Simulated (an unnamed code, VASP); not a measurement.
# HfNCl: VASP beside the unnamed code

Aim: how closely do two programs agree when they are given the same cell, functional and k mesh?

Calculated with the unnamed code; plane waves, with VASP 6.6.1 beside it; single point at LDA.

## (1) Set-up

It takes space group R-3m (No. 166, trigonal). Conventional cell: a = 3.565 Å, b = 3.565 Å, c = 28.569 Å, α = 90.00°, β = 90.00°, γ = 120.00°. Hf has 4 N at 2.11 to 2.15 Å and 3 Cl at 2.74 Å nearest. Nearest to Cl lie 3 Hf at 2.74 Å. Nearest to N lie 4 Hf at 2.11 to 2.15 Å. Farther neighbours and most contacts between anions are not listed.

As a file:

```cif
data_structure
_symmetry_space_group_name_H-M 'P 1'
_symmetry_Int_Tables_number 1
_cell_length_a 9.7430
_cell_length_b 9.7430
_cell_length_c 9.7430
_cell_angle_alpha 21.081
_cell_angle_beta 21.081
_cell_angle_gamma 21.081
_cell_volume 104.79
loop_
_atom_site_label
_atom_site_type_symbol
_atom_site_fract_x
_atom_site_fract_y
_atom_site_fract_z
_atom_site_occupancy
Hf1 Hf 0.12124 0.12124 0.12124 1
Hf2 Hf 0.87876 0.87876 0.87876 1
Cl3 Cl 0.39140 0.39140 0.39140 1
Cl4 Cl 0.60860 0.60860 0.60860 1
N5 N 0.19656 0.19656 0.19656 1
N6 N 0.80344 0.80344 0.80344 1
```

## (2) VASP: single point, LDA

A single point gives forces, pressure and levels at one fixed geometry, so differences don't come from the geometry; what else differs is listed under the comparison.

Lines of VASP's logs that name or quote its potential files are left out.

Contents of INCAR:

```
SYSTEM = HfNCl
PREC = Accurate
ENCUT = 520
EDIFF = 1E-07
NELM = 100
ISMEAR = 0
SIGMA = 0.01
LREAL = .FALSE.
ALGO = Normal
GGA = CA
NBANDS = 30
LASPH = .TRUE.
LORBIT = 11
LWAVE = .FALSE.
LCHARG = .FALSE.
KPAR = 2
```

Contents of POSCAR:

```
HfNCl
1.0
    1.7822934483      1.0290076021      9.5231578063
   -1.7822934483      1.0290076021      9.5231578063
    0.0000000000     -2.0580152043      9.5231578063
Hf Cl N
2 2 2
Direct
    0.1212365300      0.1212365300      0.1212365300
    0.8787634700      0.8787634700      0.8787634700
    0.3914014500      0.3914014500      0.3914014500
    0.6085985500      0.6085985500      0.6085985500
    0.1965584600      0.1965584600      0.1965584600
    0.8034415400      0.8034415400      0.8034415400
```

Contents of KPOINTS:

```
Automatic mesh
0
Gamma
6 6 6
0 0 0
```

The projector-augmented-wave data sets are Hf_sv_GW, Cl and N (PBE family, release 64).

Started as:

```console
> mpirun -np 2 vasp_std
```

Numbers of over 12 decimals in the logs are rounded to 6 here.

Output:

```text
[banner, memory and clock lines left out]
running    2 mpi-ranks, on    1 nodes
 distrk:  each k-point on    1 cores,    2 groups
 distr:  one band on    1 cores,    1 groups

 POSCAR found type information on POSCAR HfClN
 POSCAR found :  3 types and       6 ions
|                                                                             |
|               ----> ADVICE to this user running VASP <----                  |
|                                                                             |
|     You enforced a specific xc type in the INCAR file but a different       |
|     [... a line on the potential file left out ...]
|     I HOPE YOU KNOW WHAT YOU ARE DOING!                                     |
|                                                                             |

 LDA part: xc-table for (Slater(with rela. corr.)+CA(PZ))
 , standard interpolation
 POSCAR, INCAR and KPOINTS ok, starting setup
 FFT: planning ... GRIDC
 FFT: planning ... GRID_SOFT
 FFT: planning ... GRID
 WAVECAR not read
 entering main loop
       N       E                     dE             d eps       ncg     rms          rms(c)
DAV:   1     0.441410082948E+03    0.44141E+03   -0.26596E+04  1960   0.151E+03
DAV:   2    -0.364627773740E+02   -0.47787E+03   -0.46435E+03  2706   0.374E+02
DAV:   3    -0.729571892284E+02   -0.36494E+02   -0.36094E+02  2314   0.116E+02
DAV:   4    -0.737563531328E+02   -0.79916E+00   -0.79787E+00  2416   0.171E+01
DAV:   5    -0.737750799122E+02   -0.18727E-01   -0.18720E-01  2330   0.246E+00    0.124E+02
DAV:   6    -0.620739709533E+02    0.11701E+02   -0.61128E+01  2406   0.363E+01    0.884E+01
DAV:   7    -0.618846610519E+02    0.18931E+00   -0.64186E+00  2298   0.139E+01    0.402E+01
DAV:   8    -0.619360948132E+02   -0.51434E-01   -0.79337E-01  2618   0.505E+00    0.122E+01
DAV:   9    -0.617299931295E+02    0.20610E+00   -0.81021E-01  2256   0.502E+00    0.217E+01
DAV:  10    -0.617296533223E+02    0.33981E-03   -0.47080E-02  2520   0.111E+00    0.549E+00
DAV:  11    -0.617259827720E+02    0.36706E-02   -0.85452E-03  2512   0.666E-01    0.147E+01
DAV:  12    -0.617246259097E+02    0.13569E-02   -0.11862E-02  2376   0.469E-01    0.745E+00
DAV:  13    -0.617244471927E+02    0.17872E-03   -0.64462E-04  2354   0.150E-01    0.390E+00
DAV:  14    -0.617243927769E+02    0.54416E-04   -0.17977E-04  2384   0.642E-02    0.221E+00
DAV:  15    -0.617243708996E+02    0.21877E-04   -0.31581E-05  2706   0.250E-02    0.143E+00
DAV:  16    -0.617243566504E+02    0.14249E-04   -0.28541E-05  2458   0.282E-02    0.476E-01
DAV:  17    -0.617243549989E+02    0.16516E-05   -0.93927E-06  2466   0.152E-02    0.179E-02
DAV:  18    -0.617243549939E+02    0.50222E-08   -0.12041E-07  1576   0.248E-03
   1 F= -.61724355E+02 E0= -.61724355E+02  d E =-.112860-102
```

OUTCAR, selected parts (step 2):

```text
ion  position               nearest neighbor table
   1  0.121  0.121  0.121-   6 2.11   6 2.11   6 2.11   5 2.15   3 2.74   3 2.74   3 2.74
   2  0.879  0.879  0.879-   5 2.11   5 2.11   5 2.11   6 2.15   4 2.74   4 2.74   4 2.74
   3  0.391  0.391  0.391-   1 2.74   1 2.74   1 2.74
   4  0.609  0.609  0.609-   2 2.74   2 2.74   2 2.74
   5  0.197  0.197  0.197-   2 2.11   2 2.11   2 2.11   1 2.15
   6  0.803  0.803  0.803-   1 2.11   1 2.11   1 2.11   2 2.15

  LATTYP: Found a trigonal (rhomboedric) cell.
 ALAT       =     9.7429954934
 COS(alpha) =     0.9330726833

 Subroutine GETGRP returns: Found 12 space group operations
 (whereof 12 operations were pure point group operations)

The static configuration has the point symmetry D_3d.

 Found     32 irreducible k-points:

   k-points           NKPTS =     32   k-points in BZ     NKDIM =     32   number of bands    NBANDS=     30

   dimension x,y,z NGX =    72 NGY =   72 NGZ =   72
   dimension x,y,z NGXF=   144 NGYF=  144 NGZF=  144

   ENCUT  =  520.0 eV  38.22 Ry    6.18 a.u.  18.12 18.12 18.12*2*pi/ulx,y,z

   NELECT =      48.0000    total number of electrons

 k-points in reciprocal lattice and weights: Automatic mesh
   0.00000000  0.00000000  0.00000000       0.005
   0.16666667 -0.00000000  0.00000000       0.028
   0.33333333 -0.00000000  0.00000000       0.028
   0.50000000  0.00000000  0.00000000       0.014
   0.16666667  0.16666667  0.00000000       0.028
   0.33333333  0.16666667  0.00000000       0.056
   0.50000000  0.16666667  0.00000000       0.056
  -0.33333333  0.16666667 -0.00000000       0.056
  -0.16666667  0.16666667  0.00000000       0.028
[...]
-0.33333333  0.50000000  0.33333333       0.028
   0.50000000  0.50000000  0.50000000       0.005

 average (electrostatic) potential at core
       1 -86.0973       2 -86.0973       3 -90.5657       4 -90.5657       5 -62.2709
       6 -62.2709

 E-fermi :   4.4159

 k-point     1 :       0.0000    0.0000    0.0000
  band No.  band energies     occupation
    ...
     20       2.9132      2.00000
     21       2.9132      2.00000
     22       2.9391      2.00000
     23       2.9391      2.00000
     24       4.2654      2.00000
     25       7.5083      0.00000
     26       7.5083      0.00000
     27       8.0343      0.00000
     28       8.6869      0.00000
     29       8.6869      0.00000
    ...

 k-point     2 :       0.1667   -0.0000    0.0000
  band No.  band energies     occupation
    ...
     20       2.1854      2.00000
     21       2.4795      2.00000
     22       2.5279      2.00000
     23       2.9122      2.00000
     24       4.0110      2.00000
     25       7.7109      0.00000
     26       7.7137      0.00000
     27       8.2708      0.00000
     28       8.8981      0.00000
     29       9.5128      0.00000
    ...

 k-point     3 :       0.3333   -0.0000    0.0000
  band No.  band energies     occupation
    ...
     20       2.0704      2.00000
     21       2.1571      2.00000
     22       2.7276      2.00000
     23       3.0194      2.00000
     24       3.6126      2.00000
     25       8.0764      0.00000
     26       8.0967      0.00000
     27       8.6365      0.00000
     28       9.2613      0.00000
     29       9.5865      0.00000
    ...

  Total       -2.7329527     -2.7329527     -2.7952247      0.0000000      0.0000000      0.0000000
  in kB      -41.7842553    -41.7842553    -42.7363351      0.0000000      0.0000000      0.0000000
  external PRESSURE =     -42.1016153 kB  Pullay stress =       0.0000000 kB

  energy-cutoff  :      520.00
  volume of cell :      104.79
      direct lattice vectors                 reciprocal lattice vectors
     1.782293448  1.029007602  9.523157806     0.280537417  0.161968353  0.035002395
    -1.782293448  1.029007602  9.523157806    -0.280537417  0.161968353  0.035002395
     0.000000000 -2.058015204  9.523157806     0.000000000 -0.323936706  0.035002395

 POSITION                                       TOTAL-FORCE (eV/Angst)
 -----------------------------------------------------------------------------------
      0.00000     -0.00000      3.46366         0.000000     -0.000000      0.036045
      0.00000     -0.00000     25.10581         0.000000      0.000000     -0.036045
      0.00000     -0.00000     11.18213         0.000000     -0.000000      0.312279
      0.00000     -0.00000     17.38734         0.000000      0.000000     -0.312279
      0.00000     -0.00000      5.61557         0.000000      0.000000     -0.018694
      0.00000     -0.00000     22.95390         0.000000     -0.000000      0.018694
 -----------------------------------------------------------------------------------
    total drift:                               -0.000000     -0.000000      0.000000

  FREE ENERGIE OF THE ION-ELECTRON SYSTEM (eV)
  ---------------------------------------------------
  free  energy   TOTEN  =       -61.7243549939 eV

  energy  without entropy=      -61.7243549939  energy(sigma->0) =      -61.72435499

 total charge
# of ion       s       p       d       f       tot
--------------------------------------------------
    1        4.330   6.000   1.380   0.093  11.803
    2        4.330   6.000   1.380   0.093  11.803
    3        1.585   3.483   0.000   0.000   5.068
    4        1.585   3.483   0.000   0.000   5.068
    5        1.236   2.555   0.000   0.000   3.791
    6        1.236   2.555   0.000   0.000   3.791
--------------------------------------------------
tot         14.300  24.077   2.760   0.185  41.323

[... 3 further parts left out ...]
```

The PAW data sets were made with PBE, though LDA sets exist; this is a small mismatch.

## (3) the unnamed code: single point, LDA

The unnamed code runs on its default PAW (the set named soft_2) files.

The same cell, functional (in two slightly different forms), mesh and smearing now go to the unnamed code, which takes its cutoff from its data sets.

Contents of input.yaml:

```yaml
crystal:
  lattice:
    - [1.7822934483, 1.0290076021, 9.5231578063]
    - [-1.7822934483, 1.0290076021, 9.5231578063]
    - [0.0, -2.0580152043, 9.5231578063]
  atoms:
    - { symbol: Hf, position: [0.12123653, 0.12123653, 0.12123653] }
    - { symbol: Hf, position: [0.87876347, 0.87876347, 0.87876347] }
    - { symbol: Cl, position: [0.39140145, 0.39140145, 0.39140145] }
    - { symbol: Cl, position: [0.60859855, 0.60859855, 0.60859855] }
    - { symbol: "N", position: [0.19655846, 0.19655846, 0.19655846] }
    - { symbol: "N", position: [0.80344154, 0.80344154, 0.80344154] }
hamiltonian:
  xc: lda
  pseudopotentials: { kind: paw }
kpoints:
  mp_grid: { grid: [6, 6, 6] }
scf:
  occupations: { method: gaussian, width: 0.01 }
  n_extra_bands: 5
output:
  forces: true
  stress: true
  eigenvalues: true
```

Started as:

```console
> dft run input.yaml --threads 4 --pin off --max-ram 9216MiB --backend cpu --events-out ev --progress --plain --runs-dir out
```

Output:

```text
basis.fft_grid_basis auto: the FFT boxes are laid along the combinations [[1, 0, -1], [0, 1, -1], [0, 0, 1]] of the cell's own vectors, 3.565, 3.565 and 9.743 Å long. The dense box has 24×24×72 points. Along the cell's own vectors, as sized, it would have 72×72×72, 9.00 times as many. Of the 12 symmetry operations that the crystal satisfies within crystal.symmetry.tolerance (time reversal apart; of a slab, those that [...]
scf.n_extra_bands = 5 over 38 filled bands (N_el = 76.0): the run solves 43 bands
Engine: dft, aarch64-unknown-linux-gnu
Pseudopotentials: kind: paw
Pseudopotential: Hf, paw, valence charge 26, recommended cutoff 420 eV (normal), Hf.paw
Pseudopotential: Cl, paw, valence charge 7, recommended cutoff 420 eV (normal), Cl.paw
Pseudopotential: N, paw, valence charge 5, recommended cutoff 420 eV (normal), N.paw
Functional definition: SPW92
  exchange = slater_x
  correlation = pw_c
Crystal: 6 atoms, lattice volume = 104.792 Å³
Basis set: ecut = 420 eV, 2011 PW (Γ), FFT grids on a1−a3, a2−a3, a3
Bands: 43, of which v1, the nominal top of the filled ones, is band 38 counted from 1 (37 counted from 0)
Symmetry: 12 space group operations
Space group: R-3m (ITA 166), of the structure as read, at distance tolerance 4.7e-5 Å
k-points: 32 of 216
Non-local potential: Hf, projectors of the file, l = 0: 3, l = 1: 2, l = 2: 2, l = 3: 3
Non-local potential: Cl, projectors of the file, l = 0: 2, l = 1: 2, l = 2: 2
Non-local potential: N, projectors of the file, l = 0: 2, l = 1: 2, l = 2: 1
PAW form: soft (Blöchl's): semilocal exchange-correlation on the pseudo side does not see the compensation charge
PAW frozen core: Hf, regenerated for the run's functional, and the local potential with it (the file was generated under x = pbe(κ = 0.804, μ = 0.219515), c = pbe(β = 0.066725))
PAW frozen core: Cl, regenerated for the run's functional, and the local potential with it (the file was generated under x = pbe(κ = 0.804, μ = 0.219515), c = pbe(β = 0.066725))
PAW frozen core: N, regenerated for the run's functional, and the local potential with it (the file was generated under x = pbe(κ = 0.804, μ = 0.219515), c = pbe(β = 0.066725))
PAW one-centre angular grid: Hf, 590 points (default); XC on 64 Gauss nodes
PAW one-centre angular grid: Cl, 110 points (default); XC on 64 Gauss nodes
PAW one-centre angular grid: N, 110 points (default); XC on 64 Gauss nodes
Initial density: superposition of atomic densities (neutral atoms: chi_scale 0, normalization atom), corrected by the library's trained network
Initial wavefunctions: pseudopotential atomic-orbital guess
Functional: x = slater, c = lda
SCF iter   1: F=—  HF=-33801.279592 eV  |F-HF|=—  |Δ(HF+E_count)|=         —  Δρ=1.04e-2  dr2=1.84e-1  ethr=1.77e-3  ⟨swp⟩=7.0  Hψ=4849  notcnv=0
preconditioner: auto → Resta (q_TF=auto, 2.586 Å⁻¹)  ε∞=4.7  [insulator: Δε(μ)=1.955 eV  Ē_g=15.993 eV  σ=0.010 eV  W_gap=1.00  n_scr=36 (ndim 8)  ℏωp=30.8 eV  f_vac=0.147  D(μ)=0.00/eV (n_scr^D=0)  ε∞_Penn≈4.7]
SCF iter   2: F=—  HF=-33801.236917 eV  |F-HF|=—  |Δ(HF+E_count)|=   4.27e-2  Δρ=3.99e-3  dr2=1.72e-2  ethr=2.42e-4  ⟨swp⟩=2.4  Hψ=2280  notcnv=0  defer=32
SCF iter   3: F=—  HF=-33801.232995 eV  |F-HF|=—  |Δ(HF+E_count)|=   3.92e-3  Δρ=1.93e-3  dr2=3.25e-3  ethr=2.26e-5  ⟨swp⟩=2.1  Hψ=2361  notcnv=0  defer=32
SCF iter   4: F=—  HF=-33801.232118 eV  |F-HF|=—  |Δ(HF+E_count)|=   8.77e-4  Δρ=7.35e-4  dr2=3.51e-4  ethr=4.27e-6  ⟨swp⟩=2.0  Hψ=2385  notcnv=0  defer=32
SCF iter   5: F=—  HF=-33801.232043 eV  |F-HF|=—  |Δ(HF+E_count)|=   7.51e-5  Δρ=1.32e-4  dr2=1.61e-5  ethr=4.61e-7  ⟨swp⟩=2.0  Hψ=2242  notcnv=0  defer=32
SCF iter   6: F=—  HF=-33801.232038 eV  |F-HF|=—  |Δ(HF+E_count)|=   5.42e-6  Δρ=7.63e-5  dr2=3.71e-6  ethr=2.12e-8  ⟨swp⟩=2.0  Hψ=2297  notcnv=0  defer=32
SCF iter   7: F=—  HF=-33801.232038 eV  |F-HF|=—  |Δ(HF+E_count)|=   9.61e-9  Δρ=1.22e-5  dr2=1.35e-7  ethr=4.88e-9  ⟨swp⟩=2.0  Hψ=2560  notcnv=0  defer=32
SCF iter   8: F=-33801.232038 eV  HF=-33801.232038 eV  |F-HF|=4.14e-9  |Δ(HF+E_count)|=   4.50e-8  Δρ=2.48e-6  dr2=7.90e-9  ethr=1.32e-10  ⟨swp⟩=10.2  Hψ=5821  notcnv=0
SCF 1 converged in 8 iterations: F = -33801.232038 eV  dr2 = 7.90e-9
  greatest PAW one-centre occupation: 0.998 electrons in one spin orbital (limit 2), on the Hf atom at site 1 (counted from 0), in its partial waves of l = 3
SCF converged after 8 iterations
Free energy (F): -33801.232038 eV
Harris-Foulkes:  -33801.232038 eV  (|F-HF|=4.14e-9)
Internal energy: -33801.232038 eV  (E = F + TS)
E sigma→0 (E₀):  -33801.232038 eV
Fermi energy:    11.044515 eV
--- Per-component energies (eV) ---
  E_band       = -324.710745
  E_kinetic    = 1429.097432
  E_local      = -21142.885753  (includes V_loc(G=0)·N_el)
  E_nonlocal   = -2308.880828
  E_hartree    = 9915.511673
  E_xc         = -925.905751
  E_vxc        = -928.226526  (∫ρ·V_xc dr)
  E_paw        = -14857.446433  (= ΣΔE_a)
  E_vpaw       = 2795.153761  (= ΣTr[D̂ρ^β])
  E_aug_tail   = 0.000385  (compensation charges beyond the density's cutoff)
  E_ewald      = -5916.178320
  E_core_change = 5.455557  (= ΣΔE_core)
  E_smearing   = -0.000000  (= −TS)
  E_closure    = 0.000000  (closes the sum)
  Σ components = -33801.232038   (vs F -33801.232038, Δ=0.00e0)
--- Forces (eV/Å), atoms counted from 1 ---
  atom   1  Hf     0.00000000    -0.00000000     0.11575893
  atom   2  Hf    -0.00000000     0.00000000    -0.11575893
  atom   3  Cl     0.00000000    -0.00000000     0.32548795
  atom   4  Cl    -0.00000000     0.00000000    -0.32548795
  atom   5  N      0.00000000     0.00000000    -0.01583873
  atom   6  N     -0.00000000    -0.00000000     0.01583873
  max |Σ_I F_I| component: 3.70e-17 eV/Å
--- Stress (GPa, compression-positive) ---
       -4.597863       0.000000      -0.000000
        0.000000      -4.597863      -0.000000
       -0.000000      -0.000000      -4.452666
  P = ⅓ Tr σ = -4.5495 GPa (-45.495 kbar)
--- Band table (eV; the first three rows and the last of 32) ---
  k-point 0: bands = [... 34 lower, 8.6275, 8.6525, 8.6525, 9.9765, 13.2214, 13.2214, 13.7369, 14.3907, ... 1 higher]
  k-point 1: bands = [... 34 lower, 8.1977, 8.2422, 8.6268, 9.7237, 13.4233, 13.4234, 13.9785, 14.6019, ... 1 higher]
  k-point 2: bands = [... 34 lower, 7.8770, 8.4458, 8.7371, 9.3283, 13.7838, 13.8078, 14.3420, 14.9646, ... 1 higher]
  k-point 31: bands = [... 34 lower, 8.5892, 8.6963, 8.6963, 9.7011, 13.2219, 13.2219, 13.7264, 14.3670, ... 1 higher]
```

The job ended after 2.8 s (4 threads of Arm Neoverse V1, shared host; peak memory 0.47 GiB; 10 s of CPU time).

In the SCF lines HF is the Harris–Foulkes energy and dr2 the Hartree energy of the density residual, in eV; the loop may stop once dr2 is under the threshold and the program's other checks hold. Hψ counts applications of the Hamiltonian.

The run ends at a pressure of -4.55 GPa, with forces up to 0.33 eV/Å.

## (4) Side by side

Known differences besides the PAW data sets themselves: the two LDA forms differ slightly; the data sets hold 76 valence electrons in the unnamed code (default PAW (the set named soft_2) files) and 48 in VASP; the cutoff is 420 eV in the unnamed code and 520 eV in VASP; the unnamed code makes its cores anew for this functional, VASP keeps those of its PBE data sets. Total energies have different zeros and are not compared.

Both answers:

```tsv
quantity	unnamed code	VASP	difference
gap on the k mesh (eV)	2.136	2.134	+0.003
```

Forces (eV/Å; atoms numbered as in POSCAR):

```tsv
atom	unnamed code x, y, z	VASP x, y, z
Hf1	0.000, 0.000, 0.116	0.000, 0.000, 0.036
Hf2	0.000, 0.000, -0.116	0.000, 0.000, -0.036
Cl3	0.000, 0.000, 0.325	0.000, 0.000, 0.312
Cl4	0.000, 0.000, -0.325	0.000, 0.000, -0.312
N5	0.000, 0.000, -0.016	0.000, 0.000, -0.019
N6	0.000, 0.000, 0.016	0.000, 0.000, 0.019
```

The forces differ by 27 meV/Å r.m.s., which is 25.7 % of the r.m.s. force of 0.10 eV/Å (both taken over all components).

## (5) Further runs

The difference is large enough to ask for its cause, so further runs change the set-up of one program at a time, as the table lists.

```tsv
run	r.m.s. force difference (meV/Å)
as above	27
cores kept as stored, as VASP does, whose cores stay as stored	25
The unnamed code's larger PAW set (cutoff 900 eV)	23
norm-conserving potentials (cutoff 1143 eV)	103
```

Wall times of the further runs, in the table's order: the unnamed code 3.9 s, the unnamed code 17 s and the unnamed code 9 s, on 4 threads of Arm Neoverse V1, shared host.

## (6) What came out

| Quantity | Value |
| --- | --- |
| r.m.s. force difference (single point, LDA) | 27 meV/Å |

What this shows: The r.m.s. force difference is 27 meV/Å (single point, LDA), beyond the 12 meV/Å picked in this series as the mark of a large difference. For single point, LDA: no further run halves the r.m.s. force difference (one raises it to 103 meV/Å); only the unnamed code's side was varied. 1 further run on this material is not shown. Differences of this kind measure data sets and numerical settings, not the functional's error against experiment.

[Lines on the potential files, build, host, timing and source positions are cut from VASP's logs without a mark.]

[Logs are printed without paths, hosts, clocks, repeated set-up lines and the standing remarks that a program may print on its own settings, such as how far it seeks lower states.]

[Hosts, paths, dates, database ids (printed as entryN), source tags and the programs' standing remarks are cut or masked in the printed files.]
